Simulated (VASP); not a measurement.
# TiTc (Pm-3m) in VASP: a series of runs

Runs on TiTc. Level: PBEsol. Tasks: single point.

Everything below comes from runs of VASP 6.6.1. Logs are shortened: lines on timing, memory, paths and dates and some standing lists are left out, and cuts for length are marked.

**1. The cell of the first run**

Symmetry: Pm-3m, No. 221, cubic system. The conventional cell has a = 3.068 Å, b = 3.068 Å, c = 3.068 Å, α = 90.00°, β = 90.00°, γ = 90.00°. Within 3.5 Å of Ti (site symmetry m-3m) lie 8 Tc at 2.66 Å and 6 Ti at 3.07 Å. Within 3.5 Å of Tc (site symmetry m-3m) lie 8 Ti at 2.66 Å and 6 Tc at 3.07 Å.

**2. Single point, PBEsol (volume scaled by 0.96)**

The input, INCAR:

```
SYSTEM = TiTc
PREC = Accurate
ENCUT = 520
EDIFF = 1E-7
ISMEAR = -1
SIGMA = 0.08
LREAL = .FALSE.
LASPH = .TRUE.
NELM = 100
ALGO = Normal
ISIF = 2
LWAVE = .FALSE.
LCHARG = .FALSE.
GGA = PS
NBANDS = 20
```

The input, KPOINTS:

```
regular mesh
0
G
  12 12 12
  0 0 0
```

The input, POSCAR:

```
TiTc
1.0
    3.0679678205      0.0000000000      0.0000000000
    0.0000000000      3.0679678205      0.0000000000
    0.0000000000      0.0000000000      3.0679678205
Ti Tc
1 1
Direct
    0.5000000000      0.5000000000      0.5000000000
    0.0000000000      0.0000000000      0.0000000000
```

Potentials or basis: VASP PAW PBE potentials, release 64 (Ti_sv, Tc_pv).

The run is started by

```
> cat potpaw_PBE.64/Ti_sv/POTCAR potpaw_PBE.64/Tc_pv/POTCAR > POTCAR
> mpirun -np 1 vasp_std > vasp.out
```

OUTCAR:

```text
SYSTEM = TiTc
   PREC = Accurate
   ENCUT = 520
   EDIFF = 1E-7
   ISMEAR = -1
   LREAL = .FALSE.
   LASPH = .TRUE.
   NELM = 100
   ISIF = 2
   GGA = PS

 ion  position               nearest neighbor table
   1  0.500  0.500  0.500-   2 2.66   2 2.66   2 2.66   2 2.66   2 2.66   2 2.66   2 2.66   2 2.66

   2  0.000  0.000  0.000-   1 2.66   1 2.66   1 2.66   1 2.66   1 2.66   1 2.66   1 2.66   1 2.66

  LATTYP: Found a simple cubic cell.
 ALAT       =     3.0679678205

  Lattice vectors:

 A1 = (   3.0679678205,   0.0000000000,   0.0000000000)
 A2 = (   0.0000000000,   3.0679678205,   0.0000000000)
 A3 = (   0.0000000000,   0.0000000000,   3.0679678205)

Analysis of symmetry for initial positions (statically):
=====================================================================
 Subroutine PRICEL returns:
 Original cell was already a primitive cell.

 Routine SETGRP: Setting up the symmetry group for a
 simple cubic supercell.

 Subroutine GETGRP returns: Found 48 space group operations
 (whereof 48 operations were pure point group operations)
 out of a pool of 48 trial point group operations.

The static configuration has the point symmetry O_h .

Analysis of symmetry for dynamics (positions and initial velocities):
=====================================================================
 Subroutine PRICEL returns:
 Original cell was already a primitive cell.

 Routine SETGRP: Setting up the symmetry group for a
 simple cubic supercell.

 Subroutine GETGRP returns: Found 48 space group operations
 (whereof 48 operations were pure point group operations)
 out of a pool of 48 trial point group operations.

The dynamic configuration has the point symmetry O_h .

 Subroutine INISYM returns: Found 48 space group operations
 (whereof 48 operations are pure point group operations),
 and found     1 'primitive' translations

----------------------------------------------------------------------------------------

                                     Primitive cell

  volume of cell :      28.8770

  direct lattice vectors                    reciprocal lattice vectors
     3.067967820  0.000000000  0.000000000     0.325948660  0.000000000  0.000000000
     0.000000000  3.067967820  0.000000000     0.000000000  0.325948660  0.000000000
     0.000000000  0.000000000  3.067967820     0.000000000  0.000000000  0.325948660

  length of vectors
[... 72 lines left out ...]
 SYSTEM =  TiTc
   PREC   = accura    normal or accurate (medium, high low for compatibility)
   ISTART =      0    job   : 0-new  1-cont  2-samecut
   ICHARG =      2    charge: 1-file 2-atom 10-const
   ISPIN  =      1    spin polarized calculation?
   LNONCOLLINEAR =      F non collinear calculations
   LSORBIT =      F    spin-orbit coupling
   LASPH  =      T    aspherical Exc in radial PAW
   ENCUT  =  520.0 eV  38.22 Ry    6.18 a.u.   5.70  5.70  5.70*2*pi/ulx,y,z
   NELM   =    100;   NELMIN=  2; NELMDL= -5     # of ELM steps
   EDIFF  = 0.1E-06   stopping-criterion for ELM
   LREAL  =      F    real-space projection
   EDIFFG = 0.1E-05   stopping-criterion for IOM
   NSW    =      0    number of steps for IOM
   IBRION =     -1    ionic relax: 0-MD 1-quasi-New 2-CG
   NFREE  =      0    steps in history (QN), initial steepest desc. (CG)
   ISIF   =      2    stress and relaxation
   ISYM   =      2    0-nonsym 1-usesym 2-fastsym
   POTIM  = 0.5000    time-step for ionic-motion
   TEBEG  =    0.0;   TEEND  =   0.0 temperature during run
   PSTRESS=    0.0 pullay stress
   NELECT =      25.0000    total number of electrons
   NUPDOWN=      -1.0000    fix difference up-down
   EMIN   =  10.00;   EMAX   =-10.00  energy-range for DOS
   EFERMI =   0.00;   METHOD = LEGACY
   ISMEAR =    -1;   SIGMA  =   0.08  broadening in eV -4-tet -1-fermi 0-gaus
   EFERMI_NEDOS =   21; number of points for ismear=-14 and -15
   IALGO  =     38    algorithm
   IMIX   =      4    mixing-type and parameters
     AMIX     =   0.40;   BMIX     =  1.00
     AMIX_MAG =   1.60;   BMIX_MAG =  1.00
  volume/ion in A,a.u.               =      14.44        97.44
  Fermi-wavevector in a.u.,A,eV,Ry     =   1.560285  2.948512 33.123253  2.434490
  Thomas-Fermi vector in A             =   2.663520
   LORBIT       =      0    0 simple, 1 ext, 2 COOP (PROOUT), +10 PAW based schemes
   GGA     = PS    functional components
   LHFCALC =     F    Hartree Fock is set to
   AEXX    =    0.0000 exact exchange contribution
   IVDW    =     0    specifies the selected vdW correction
   LEPSILON=     F    determine dielectric tensor
   LRPA    =     F    only Hartree local field effects (RPA)
 non-spin polarized calculation
  energy-cutoff  :      520.00
  volume of cell :       28.88
 maximum number of plane-waves:       804
 NGX is ok and might be reduce to    24
   NGX = 11   NGY = 11   NGZ = 11

 number of electron      25.0000011 magnetization

 Free energy of the ion-electron system (eV)
  ---------------------------------------------------
  ext. energy  EPLUGINS =         0.00000000
  ---------------------------------------------------
  free energy    TOTEN  =       -20.59731400 eV

  energy without entropy =      -20.56419155  energy(sigma->0) =      -20.58075278

 E-fermi :  10.9328     XC(G=0): -13.2264

 val. band max:       10.9087499002   @ k =   0.5000   0.0833   0.0833
 cond. band min:      10.9666153674   @ k =   0.4167   0.0000   0.0000
 fundamental gap:      0.0578654673
 Fermi energy:        10.9327840110

 k-point     1 :       0.0000    0.0000    0.0000
  band No.  band energies     occupation
      1     -45.0520      2.00000
      2     -27.1111      2.00000
      3     -27.1111      2.00000
      4     -27.1111      2.00000
      5     -21.2773      2.00000
      6     -21.2773      2.00000
[... 541 lines left out ...]
     19      16.1150      0.00000
     20      22.4260      0.00000

 [... further k-points ...]
[... 5 lines left out ...]
  --------------------------------------------------------------------------------------
  -------------------------------------------------------------------------------------
  Total       -0.0188645     -0.0188645     -0.0188645      0.0000000      0.0000000      0.0000000
  in kB       -1.0466568     -1.0466568     -1.0466568      0.0000000      0.0000000      0.0000000
  external PRESSURE =      -1.0466568 kB  Pullay stress =       0.0000000 kB

 VOLUME and BASIS-vectors are now :
 -----------------------------------------------------------------------------
  energy-cutoff  :      520.00
  volume of cell :       28.88
      direct lattice vectors                 reciprocal lattice vectors
     3.067967820  0.000000000  0.000000000     0.325948660  0.000000000  0.000000000
     0.000000000  3.067967820  0.000000000     0.000000000  0.325948660  0.000000000
     0.000000000  0.000000000  3.067967820     0.000000000  0.000000000  0.325948660

 POSITION                                       TOTAL-FORCE (eV/Angst)
 -----------------------------------------------------------------------------------
      1.53398      1.53398      1.53398         0.000000      0.000000      0.000000
      0.00000      0.00000      0.00000         0.000000      0.000000      0.000000
 -----------------------------------------------------------------------------------
    total drift:                                0.000000      0.000000     -0.000000

  FREE ENERGIE OF THE ION-ELECTRON SYSTEM (eV)
  ---------------------------------------------------
  free  energy   TOTEN  =       -20.5973140044 eV

  energy  without entropy=      -20.5641915536  energy(sigma->0) =      -20.58075278
```

OSZICAR:

```text
N       E                     dE             d eps       ncg     rms          rms(c)
DAV:   1     0.294139167297E+03    0.29414E+03   -0.13317E+04  3440   0.143E+03
DAV:   2    -0.391980517799E+01   -0.29806E+03   -0.29050E+03  3516   0.429E+02
DAV:   3    -0.219882709832E+02   -0.18068E+02   -0.17750E+02  5632   0.102E+02
DAV:   4    -0.225923976332E+02   -0.60413E+00   -0.60234E+00  3976   0.143E+01
DAV:   5    -0.226092653749E+02   -0.16868E-01   -0.16865E-01  4296   0.207E+00    0.197E+01
DAV:   6    -0.212466323482E+02    0.13626E+01   -0.85045E+00  3568   0.279E+01    0.109E+01
DAV:   7    -0.208966625064E+02    0.34997E+00   -0.78413E+00  3756   0.188E+01    0.498E+00
DAV:   8    -0.205935279293E+02    0.30313E+00   -0.13578E+00  3912   0.897E+00    0.159E+00
DAV:   9    -0.205972481709E+02   -0.37202E-02   -0.80693E-02  3888   0.223E+00    0.508E-01
DAV:  10    -0.205972672236E+02   -0.19053E-04   -0.61853E-03  4080   0.736E-01    0.867E-02
DAV:  11    -0.205973748972E+02   -0.10767E-03   -0.33150E-04  4164   0.161E-01    0.567E-02
DAV:  12    -0.205973138614E+02    0.61036E-04   -0.17290E-04  3864   0.835E-02    0.116E-02
DAV:  13    -0.205973134569E+02    0.40457E-06   -0.73669E-06  4024   0.220E-02    0.391E-03
DAV:  14    -0.205973139997E+02   -0.54281E-06   -0.10760E-06  3844   0.101E-02    0.947E-04
DAV:  15    -0.205973140044E+02   -0.47744E-08   -0.69054E-08  2704   0.202E-03
   1 F= -.20597314E+02 E0= -.20580753E+02  d E =-.331225E-01
```

stdout:

```text
POSCAR found type information on POSCAR TiTc
 POSCAR found :  2 types and       2 ions
 scaLAPACK will be used
 -----------------------------------------------------------------------------
|                                                                             |
|                                                                             |
|     You enforced a specific xc type in the INCAR file but a different       |
|     I HOPE YOU KNOW WHAT YOU ARE DOING!                                     |
|                                                                             |
 -----------------------------------------------------------------------------

 LDA part: xc-table for (Slater+PW92), standard interpolation
 POSCAR, INCAR and KPOINTS ok, starting setup
 FFT: planning ... GRIDC
 FFT: planning ... GRID_SOFT
 FFT: planning ... GRID
 WAVECAR not read
 entering main loop
```

Run time: 14 s. Hardware: 1 thread of Intel Xeon 6975P-C (Granite Rapids), shared host; peak memory 0.17 GiB.

Results:

| Item | Value |
| --- | --- |
| Free energy | -20.5973 eV |
| Pressure | -0.1 GPa |

Caveat: the PAW data sets were made with another functional, which shifts forces and pressure a little.

**3. Single point, PBEsol (volume scaled by 0.99)**

The input, INCAR:

```
PREC     = Accurate       # precision mode
ENCUT    = 520            # plane-wave cutoff, eV
EDIFF    = 1E-6           # SCF threshold, eV
ISMEAR   = -1             # smearing method
SIGMA    = 0.08           # smearing width, eV
LREAL    = False          # projectors in reciprocal space
LASPH    = True           # aspherical terms in the spheres
NELM     = 100            # most SCF steps
ALGO     = Normal         # electronic algorithm
ISIF     = 2              # what is computed and relaxed
LWAVE    = False          # write WAVECAR
LCHARG   = False          # write CHGCAR
GGA      = PS             # functional
NBANDS   = 20             # bands
```

The input, KPOINTS:

```
Automatic mesh
0
Gamma
  12 12 12
```

The input, POSCAR:

```
TiTc
1.0
    3.0995985845      0.0000000000      0.0000000000
    0.0000000000      3.0995985845      0.0000000000
    0.0000000000      0.0000000000      3.0995985845
Ti Tc
1 1
Direct
    0.5000000000      0.5000000000      0.5000000000
    0.0000000000      0.0000000000      0.0000000000
```

Potentials or basis: VASP PAW PBE potentials, release 64 (Ti_sv, Tc_pv).

The run is started by

```
> cat potpaw_PBE.64/Ti_sv/POTCAR potpaw_PBE.64/Tc_pv/POTCAR > POTCAR
> mpirun -np 1 vasp_std > vasp.out
```

OUTCAR:

```text
PREC = Accurate
   ENCUT = 520
   EDIFF = 1E-6
   ISMEAR = -1
   LREAL = False
   LASPH = True
   NELM = 100
   ISIF = 2
   GGA = PS

 ion  position               nearest neighbor table
   1  0.500  0.500  0.500-   2 2.68   2 2.68   2 2.68   2 2.68   2 2.68   2 2.68   2 2.68   2 2.68

   2  0.000  0.000  0.000-   1 2.68   1 2.68   1 2.68   1 2.68   1 2.68   1 2.68   1 2.68   1 2.68

  LATTYP: Found a simple cubic cell.
 ALAT       =     3.0995985845

  Lattice vectors:

 A1 = (   3.0995985845,   0.0000000000,   0.0000000000)
 A2 = (   0.0000000000,   3.0995985845,   0.0000000000)
 A3 = (   0.0000000000,   0.0000000000,   3.0995985845)

Analysis of symmetry for initial positions (statically):
=====================================================================
 Subroutine PRICEL returns:
 Original cell was already a primitive cell.

 Routine SETGRP: Setting up the symmetry group for a
 simple cubic supercell.

 Subroutine GETGRP returns: Found 48 space group operations
 (whereof 48 operations were pure point group operations)
 out of a pool of 48 trial point group operations.
[... 151 lines left out ...]
   NGX = 11   NGY = 11   NGZ = 11

 number of electron      24.9999999 magnetization

 Free energy of the ion-electron system (eV)
  ---------------------------------------------------
  ext. energy  EPLUGINS =         0.00000000
  ---------------------------------------------------
  free energy    TOTEN  =       -20.57908468 eV

  energy without entropy =      -20.54540247  energy(sigma->0) =      -20.56224358

 E-fermi :  10.4936     XC(G=0): -13.0567

 val. band max:       10.4929317925   @ k =   0.5000   0.0833   0.0833
 cond. band min:      10.5313142786   @ k =   0.5000   0.3333   0.2500
 fundamental gap:      0.0383824861
 Fermi energy:        10.4935553861

 k-point     1 :       0.0000    0.0000    0.0000
  band No.  band energies     occupation
      1     -45.5580      2.00000
      2     -27.5482      2.00000
      3     -27.5482      2.00000
      4     -27.5482      2.00000
      5     -21.7903      2.00000
      6     -21.7903      2.00000
[... 541 lines left out ...]
     19      15.4791      0.00000
     20      21.5850      0.00000

 [... further k-points ...]
[... 5 lines left out ...]
  --------------------------------------------------------------------------------------
  -------------------------------------------------------------------------------------
  Total       -1.2037766     -1.2037766     -1.2037766     -0.0000000      0.0000000     -0.0000000
  in kB      -64.7649630    -64.7649630    -64.7649630     -0.0000000      0.0000000     -0.0000000
  external PRESSURE =     -64.7649630 kB  Pullay stress =       0.0000000 kB

 VOLUME and BASIS-vectors are now :
 -----------------------------------------------------------------------------
  energy-cutoff  :      520.00
  volume of cell :       29.78
      direct lattice vectors                 reciprocal lattice vectors
     3.099598584  0.000000000  0.000000000     0.322622421  0.000000000  0.000000000
     0.000000000  3.099598584  0.000000000     0.000000000  0.322622421  0.000000000
     0.000000000  0.000000000  3.099598584     0.000000000  0.000000000  0.322622421

 POSITION                                       TOTAL-FORCE (eV/Angst)
 -----------------------------------------------------------------------------------
      1.54980      1.54980      1.54980         0.000000      0.000000      0.000000
      0.00000      0.00000      0.00000         0.000000      0.000000      0.000000
 -----------------------------------------------------------------------------------
    total drift:                                0.000000      0.000000     -0.000000

  FREE ENERGIE OF THE ION-ELECTRON SYSTEM (eV)
  ---------------------------------------------------
  free  energy   TOTEN  =       -20.5790846836 eV

  energy  without entropy=      -20.5454024670  energy(sigma->0) =      -20.56224358
```

OSZICAR:

```text
N       E                     dE             d eps       ncg     rms          rms(c)
DAV:   1     0.298626517212E+03    0.29863E+03   -0.13311E+04  3392   0.142E+03
DAV:   2    -0.343201843246E+01   -0.30206E+03   -0.29409E+03  3516   0.430E+02
DAV:   3    -0.221209971769E+02   -0.18689E+02   -0.18357E+02  5716   0.103E+02
DAV:   4    -0.226690313419E+02   -0.54803E+00   -0.54616E+00  4024   0.140E+01
DAV:   5    -0.226831276284E+02   -0.14096E-01   -0.14092E-01  4272   0.186E+00    0.189E+01
DAV:   6    -0.212938089910E+02    0.13893E+01   -0.91011E+00  3624   0.283E+01    0.108E+01
DAV:   7    -0.208951430169E+02    0.39867E+00   -0.85902E+00  3792   0.192E+01    0.489E+00
DAV:   8    -0.205760297416E+02    0.31911E+00   -0.13803E+00  3888   0.882E+00    0.153E+00
DAV:   9    -0.205794695509E+02   -0.34398E-02   -0.78298E-02  3924   0.214E+00    0.560E-01
DAV:  10    -0.205790288912E+02    0.44066E-03   -0.71807E-03  3948   0.860E-01    0.894E-02
DAV:  11    -0.205791688741E+02   -0.13998E-03   -0.52575E-04  4236   0.207E-01    0.706E-02
DAV:  12    -0.205790849043E+02    0.83970E-04   -0.29750E-04  3896   0.103E-01    0.141E-02
DAV:  13    -0.205790841915E+02    0.71284E-06   -0.12329E-05  3892   0.311E-02    0.453E-03
DAV:  14    -0.205790846836E+02   -0.49219E-06   -0.12917E-06  2712   0.897E-03
   1 F= -.20579085E+02 E0= -.20562244E+02  d E =-.336822E-01
```

stdout:

```text
POSCAR found type information on POSCAR TiTc
 POSCAR found :  2 types and       2 ions
 scaLAPACK will be used
 -----------------------------------------------------------------------------
|                                                                             |
|                                                                             |
|     You enforced a specific xc type in the INCAR file but a different       |
|     I HOPE YOU KNOW WHAT YOU ARE DOING!                                     |
|                                                                             |
 -----------------------------------------------------------------------------

 LDA part: xc-table for (Slater+PW92), standard interpolation
 POSCAR, INCAR and KPOINTS ok, starting setup
 FFT: planning ... GRIDC
 FFT: planning ... GRID_SOFT
 FFT: planning ... GRID
 WAVECAR not read
 entering main loop
```

Wall time 13 s (1 thread of Intel Xeon 6975P-C (Granite Rapids), shared host); peak memory 0.17 GiB.

What came out:

```yaml
Free_energy: -20.5791 eV
Pressure: -6.5 GPa
```

Caveat: the PAW data sets were made with another functional, which shifts forces and pressure a little.

**4. Single point, PBEsol (volume scaled by 1.02)**

The input, INCAR:

```
ALGO = Normal ; EDIFF = 1E-6
ENCUT = 520 ; GGA = PS
ISIF = 2 ; ISMEAR = -1
LASPH = True ; LCHARG = False
LREAL = False ; LWAVE = False
NBANDS = 20 ; NELM = 100
PREC = Accurate ; SIGMA = 0.08
```

The input, KPOINTS:

```
k-points
0
Gamma
  12 12 12
```

The input, POSCAR:

```
TiTc
1.0
    3.1305966267      0.0000000000      0.0000000000
    0.0000000000      3.1305966267      0.0000000000
    0.0000000000      0.0000000000      3.1305966267
Ti Tc
1 1
Direct
    0.5000000000      0.5000000000      0.5000000000
    0.0000000000      0.0000000000      0.0000000000
```

The run is started by

```
> cat potpaw_PBE.64/Ti_sv/POTCAR potpaw_PBE.64/Tc_pv/POTCAR > POTCAR
> mpirun -np 1 vasp_std > vasp.out
```

Run time: 13 s. Hardware: 1 thread of Intel Xeon 6975P-C (Granite Rapids), shared host; peak memory 0.17 GiB.

Results (log left out):

```
Free energy : -20.5277 eV
Pressure    : -11.9 GPa
```

Levels at points of the mesh, in eV from the Fermi level:
| k point | band 11 | band 12 | band 13 | band 14 | band 15 | band 16 |
| --- | --- | --- | --- | --- | --- | --- |
| (0.00, 0.00, 0.00) | -0.21 | -0.21 | -0.21 | 2.49 | 2.49 | 4.13 |
| (0.50, 0.00, 0.00) | -0.41 | -0.41 | -0.13 | 0.95 | 1.39 | 1.39 |
| (0.50, 0.50, 0.00) | -1.89 | 1.87 | 1.87 | 2.06 | 2.13 | 2.74 |
| (0.50, 0.50, 0.50) | -0.55 | -0.55 | -0.55 | 2.16 | 2.16 | 3.53 |

Caveat: the PAW data sets were made with another functional, which shifts forces and pressure a little.

**5. The runs side by side**

```tsv
cell	gap on the mesh (eV)	pressure (GPa)
a = 3.068 Å, 2 atoms	none	-0.1
a = 3.100 Å, 2 atoms	none	-6.5
a = 3.131 Å, 2 atoms	none	-11.9
```

Alike in all rows: task single point; level PBEsol; potentials or basis VASP PAW PBE potentials, release 64 (Ti_sv, Tc_pv); no spin polarisation; k mesh 12 × 12 × 12; cutoff (eV) 520; smearing fermi-dirac 0.08 eV.

Caveats: the PAW data sets were made with another functional, which shifts forces and pressure a little.

Total energies depend on the potentials used, so only differences within one code and one set of settings carry meaning.
